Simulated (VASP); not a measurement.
# MgI2: a set of VASP runs, part 4 of 4

Several runs on MgI2, each with its own level, job or cell. The start is a cell from a database of measured crystal structures.

VASP 6.6.1, plane waves and PAW; the level of theory is named at each step.

So far, gap on the k-mesh (eV): step 2 (reference run, PBE) 3.47; step 3 (total energy, forces and stress (vdW-DF2, through ASE), changed input) 3.40; step 5 (relaxing the atoms (PBEsol, atoms displaced, through ASE)) 3.48.

The database entry behind the starting cell has ideal inner coordinates that were not refined, so it need not match the best structure at ambient conditions.

### Step 6. Band structure (optB88-vdW, cell strained)

This step: optB88-vdW; plane waves and PAW (I, Mg) (VASP 6.6.1).

The mesh alone shows little of the dispersion and can miss band extrema, so KPOINTS_OPT adds a path through the symmetry points after the self-consistent cycle. optB88-vdW pairs nonlocal correlation with a B88-type exchange refitted to the binding of molecular dimers.

INCAR reads:

```
SYSTEM = MgI2
PREC = Accurate
ENCUT = 400
EDIFF = 1E-06
NELM = 100
ISMEAR = -1
SIGMA = 0.1
LREAL = .FALSE.
ALGO = Normal
GGA = BO
AGGAC = 0
LUSE_VDW = .TRUE.
PARAM1 = 0.1833333333
PARAM2 = 0.22
LASPH = .TRUE.
LORBIT = 11
LWAVE = .FALSE.
LCHARG = .FALSE.
```

POSCAR reads:

```
MgI2
1.0
    4.1608430000      0.0193270000     -0.0528210000
   -2.0636840000      3.5464620000      0.0436110000
   -0.0877790000      0.0330070000      6.9032130000
I Mg
2 1
Direct
    0.6666666667      0.3333333333      0.7500000000
    0.3333333333      0.6666666667      0.2500000000
    0.0000000000      0.0000000000      0.0000000000
```

KPOINTS reads:

```
Automatic mesh
0
Gamma
6 6 4
0 0 0
```

KPOINTS_OPT reads:

```
Line mode
16
Line-mode
Reciprocal
  0.00000000   0.00000000  -0.50000000 X
  0.00000000   0.00000000   0.00000000 GAMMA

  0.00000000   0.00000000   0.00000000 GAMMA
  0.50000000   0.00000000   0.00000000 Y

  0.50000000   0.00000000  -0.50000000 L
  0.00000000   0.00000000   0.00000000 GAMMA

  0.00000000   0.00000000   0.00000000 GAMMA
  0.00000000  -0.50000000   0.00000000 Z

  0.00000000  -0.50000000  -0.50000000 N
  0.00000000   0.00000000   0.00000000 GAMMA

  0.00000000   0.00000000   0.00000000 GAMMA
  0.50000000  -0.50000000   0.00000000 M

  0.50000000  -0.50000000  -0.50000000 R
  0.00000000   0.00000000   0.00000000 GAMMA
```

The projector-augmented-wave data sets are I and Mg (PBE family, release 64).

Run with:

```console
$ mpirun -np 1 vasp_std
```

Log:

```text
[... set-up lines as in an earlier step ...]
 entering main loop
       N       E                     dE             d eps       ncg     rms          rms(c)
DAV:   1     0.772229515383E+02    0.77223E+02   -0.51228E+03  1824   0.844E+02
DAV:   2     0.279459767173E+01   -0.74428E+02   -0.69234E+02  2664   0.142E+02
DAV:   3    -0.254999687891E+01   -0.53446E+01   -0.53246E+01  2272   0.451E+01
DAV:   4    -0.264386024477E+01   -0.93863E-01   -0.93839E-01  2360   0.763E+00
DAV:   5    -0.264553553503E+01   -0.16753E-02   -0.16752E-02  2256   0.101E+00    0.371E+00
DAV:   6    -0.248989055466E+01    0.15564E+00   -0.22561E-01  1988   0.264E+00    0.260E+00
DAV:   7    -0.247464271741E+01    0.15248E-01   -0.15796E-01  2104   0.228E+00    0.871E-01
DAV:   8    -0.247520319663E+01   -0.56048E-03   -0.79154E-03  2096   0.599E-01    0.290E-01
DAV:   9    -0.247565971686E+01   -0.45652E-03   -0.16058E-03  2204   0.329E-01    0.858E-02
DAV:  10    -0.247565363159E+01    0.60853E-05   -0.19966E-05  2324   0.391E-02    0.642E-02
DAV:  11    -0.247566065114E+01   -0.70196E-05   -0.13475E-05  2104   0.327E-02    0.195E-02
DAV:  12    -0.247566086681E+01   -0.21567E-06   -0.55580E-06  2164   0.175E-02
   1 F= -.24756609E+01 E0= -.24756609E+01  d E =-.192364E-07
 Start KPOINTS_OPT (optional k-point list driver)
k-point batch [1-76\112]
       N       E                     dE             ncg
DAV:   1     0.421071438210E+04   -0.10051E+05     1824
DAV:   2    -0.148739049435E+04   -0.56981E+04     2664
DAV:   3    -0.189350266548E+04   -0.40611E+03     2292
DAV:   4    -0.190053507248E+04   -0.70324E+01     2460
DAV:   5    -0.190064432581E+04   -0.10925E+00     2300
DAV:   6    -0.190064896655E+04   -0.46407E-02     2732
DAV:   7    -0.190064903079E+04   -0.64236E-04     2040
DAV:   8    -0.190064903433E+04   -0.35412E-05     1684
DAV:   9    -0.190064903450E+04   -0.17274E-06     1472
k-point batch [77-112\112]
       N       E                     dE             ncg
DAV:   1     0.105309170703E+05   -0.49041E+04      864
DAV:   2     0.786279013078E+04   -0.26681E+04     1288
DAV:   3     0.767704445901E+04   -0.18575E+03     1092
DAV:   4     0.767398221418E+04   -0.30622E+01     1116
DAV:   5     0.767392683916E+04   -0.55375E-01     1084
DAV:   6     0.767392435819E+04   -0.24810E-02     1300
DAV:   7     0.767392431232E+04   -0.45873E-04     1004
DAV:   8     0.767392430975E+04   -0.25672E-05      812
DAV:   9     0.767392430962E+04   -0.13326E-06      704
```

Wall time 2.5 min (1 MPI rank of AMD EPYC 7R43, shared host); peak memory 0.41 GiB.

Parts of OUTCAR (step 6):

```text
   ENCUT  =  400.0 eV  29.40 Ry    5.42 a.u.   6.79  6.69 11.26*2*pi/ulx,y,z

   NELECT =      16.0000    total number of electrons

 E-fermi :   4.0038

 k-point     1 :       0.0000    0.0000    0.0000
  band No.  band energies     occupation
    ...
      4       1.8520      2.00000
      5       1.9161      2.00000
      6       2.1850      2.00000
      7       2.1966      2.00000
      8       2.2863      2.00000
      9       5.8561      0.00000
     10       7.1779      0.00000
     11       8.9793      0.00000
     12       9.2068      0.00000

Total vdW correction in eV:      3.8088413

  Total        0.0704628      0.3289601     -0.4532034     -0.1384493     -0.0871996      0.2606281
  in kB        1.1054799      5.1610027     -7.1102347     -2.1721082     -1.3680611      4.0889522
  external PRESSURE =      -0.2812507 kB  Pullay stress =       0.0000000 kB

 POSITION                                       TOTAL-FORCE (eV/Angst)
 -----------------------------------------------------------------------------------
      2.02017      1.21979      5.15673        -0.055862      0.022621      0.185045
     -0.01079      2.37900      1.73727         0.055862     -0.022621     -0.185045
      0.00000      0.00000      0.00000         0.000000     -0.000000      0.000000
 -----------------------------------------------------------------------------------
    total drift:                                0.000000     -0.000000     -0.000000

  FREE ENERGIE OF THE ION-ELECTRON SYSTEM (eV)
  ---------------------------------------------------
  free  energy   TOTEN  =        -2.4756608668 eV

  energy  without entropy=       -2.4756608476  energy(sigma->0) =       -2.47566086

Total vdW correction in eV:      3.8088778

[... 2 parts as in an earlier step ...]

[... 14 further parts left out ...]
```

Spin-orbit coupling is off here; with elements this heavy it splits and shifts levels by tenths of an eV or more. The path and its labels are those of the sheared lattice, so a letter need not mean the same point as in the unstrained cell.

This step gave:

* SCF cycles: 12
* symmetry operations: 2
* free energy (TOTEN): -2.476 eV
* Fermi energy: 4.004 eV
* pressure: -0.02813 GPa
* least gap on mesh and path: 3.405 eV
* least direct gap on mesh and path: 3.570 eV
* conduction bottom at k: 0, 0.5, 0.5

The electronic bands at the labelled points (eV, zero at the valence-band top; v1 is the highest filled band, c1 the lowest empty one):

```
          point     v4     v3     v2     v1    c1    c2
              X  -0.32  -0.25  -0.23  -0.11  4.66  4.95
0.47 of the way  -0.38  -0.32  -0.14  -0.05  4.20  4.94
              Γ  -0.37  -0.10  -0.09   0.00  3.57  4.89
0.47 of the way  -1.45  -0.85  -0.31  -0.17  4.52  5.41
              Y  -1.99  -1.27  -1.03  -0.42  3.68  5.33
      jump to L  -1.13  -1.06  -0.94  -0.70  3.46  5.03
0.47 of the way  -1.73  -0.85  -0.59  -0.35  4.03  5.80
              Γ  -0.37  -0.10  -0.09   0.00  3.57  4.89
0.47 of the way  -1.44  -0.95  -0.30  -0.24  4.49  5.34
              Z  -1.95  -1.38  -1.02  -0.52  3.57  5.19
      jump to N  -1.21  -1.10  -0.93  -0.80  3.41  5.01
0.53 of the way  -1.64  -0.88  -0.50  -0.34  4.19  5.73
              Γ  -0.37  -0.10  -0.09   0.00  3.57  4.89
0.53 of the way  -1.71  -0.98  -0.37  -0.23  4.43  5.41
              M  -2.01  -1.31  -1.00  -0.44  3.63  5.29
      jump to R  -1.26  -1.10  -0.83  -0.72  3.43  5.10
0.47 of the way  -1.63  -0.89  -0.50  -0.34  4.52  5.26
              Γ  -0.37  -0.10  -0.09   0.00  3.57  4.89
```

Of the projections kept (I, Mg), the largest for each band there; the rest of the weight can lie on other orbitals:

```csv
point,v4,v3,v2,v1,c1,c2
X,I 0.99,I 0.99,I 0.98,I 0.99,I 0.64,I 0.69
Γ,I 0.99,I 0.98,I 0.98,I 0.98,I 0.63,I 0.73
Y,I 0.97,I 0.96,I 0.97,I 0.99,Mg 0.51,I 0.73
L,I 0.96,I 0.96,I 0.99,I 0.99,Mg 0.52,I 0.83
Γ,I 0.99,I 0.98,I 0.98,I 0.98,I 0.63,I 0.73
Z,I 0.97,I 0.96,I 0.98,I 0.99,Mg 0.52,I 0.72
```

The electronic bands as a text plot (rows in eV, shown from -3.7 to 4.9 only):

```
    4.7 |+      +             +                +   +        ++
    4.4 | +    + +        ++    +++        +++    + +      +  +
    4.0 |  +      ++     +  +      ++         +  +   +    +    +
    3.6 |   +++     +++++    +++     ++  ++    ++     ++ +      +
    3.3 |                              ++               +
    2.9 |
    2.6 |
    2.2 |
    1.9 |
    1.5 |
    1.1 |
    0.8 |
    0.4 |
    0.1 |*******            ****              *****           ***
   -0.3 |*************   ************      *************   ******
   -0.6 |  * **** **  ******** **   *********** ***  ** *********
   -1.0 |      * ** ****** *    **** *********   ****  *****  *
   -1.4 | *     *  *****  **     *  *****   *     ** *****  **
   -1.7 |*      **      ***      ***     ***              ** *
   -2.1 |         ****   *        * ***            *****    *
   -2.4 |        **     *          *     **         *
   -2.8 |*         *** *            *** *            ***   *
   -3.1 | *      **   *  **       ***  * ****      ***  ******
   -3.5 |  ******  ******  *******   ****    ******   ****    ***
         X   Γ      Y|L       Γ      Z|N       Γ      M|R       Γ
```

Force by atom:

```csv
atom,x (eV/Å),y (eV/Å),z (eV/Å),size
I1,-0.056,0.023,0.185,0.195
I2,0.056,-0.023,-0.185,0.195
Mg3,0.000,0.000,0.000,0.000
```

The gap is 3.41 eV, indirect, from Γ to N.

### Step 7. Results

```
pressure (PBE, 8×8×4 mesh)                                                                         : 0.584 GPa (xx, yy, zz: 0.77, 0.77, 0.21)
gap on the k-mesh (PBE, 8×8×4 mesh)                                                                : 3.47 eV
energy gained by relaxing the atoms (PBEsol, 6×6×4 mesh, atoms displaced, antiferromagnetic start) : 6.71 meV/atom
band gap (optB88-vdW, 6×6×4 mesh, cell strained)                                                   : 3.41 eV, indirect (least direct gap of that run 3.57 eV)
```

**Reading.** Total energies from different functionals or data sets have different zeros and can't be compared. Gaps read on different meshes can't be compared where a mesh misses the band edge. Not obtained: response to an electric field (optB86b-vdW), changed input, because the run hit its time limit. Relaxing the atoms (PBEsol, atoms displaced, through ASE): From the first step to the last the energy fell by 0.020 eV, and the largest move was 0.07 Å (I2). Band structure (optB88-vdW, cell strained): The path shows an indirect gap of 3.41 eV (valence top at Γ, conduction bottom at N). The least direct gap is 3.57 eV. Spin-orbit coupling is left out, and with elements this heavy it would split and shift bands near the edges, and it can change the kind of a small gap. The bonds form layers, and without a dispersion term the spacing between them, and what depends on it, is unreliable. No search among competing phases was made, and a listed structure need not be the one stable at ambient conditions. All values are for a static lattice at zero temperature.

[Lines on the potential files, build, host, timing and source positions are cut from VASP's logs without a mark.]

[Logs are printed without paths, hosts, clocks, repeated set-up lines and the standing remarks that a program may print on its own settings, such as how far it seeks lower states.]

[Hosts, paths, dates, database ids (printed as entryN), source tags and the programs' standing remarks are cut or masked in the printed files.]

[A measured line is paired with the nearest computed mode of its activity, which favours agreement.]

[In band tables of VASP the shares of atoms and orbitals are scaled to a sum of 1 inside the atoms' spheres.]
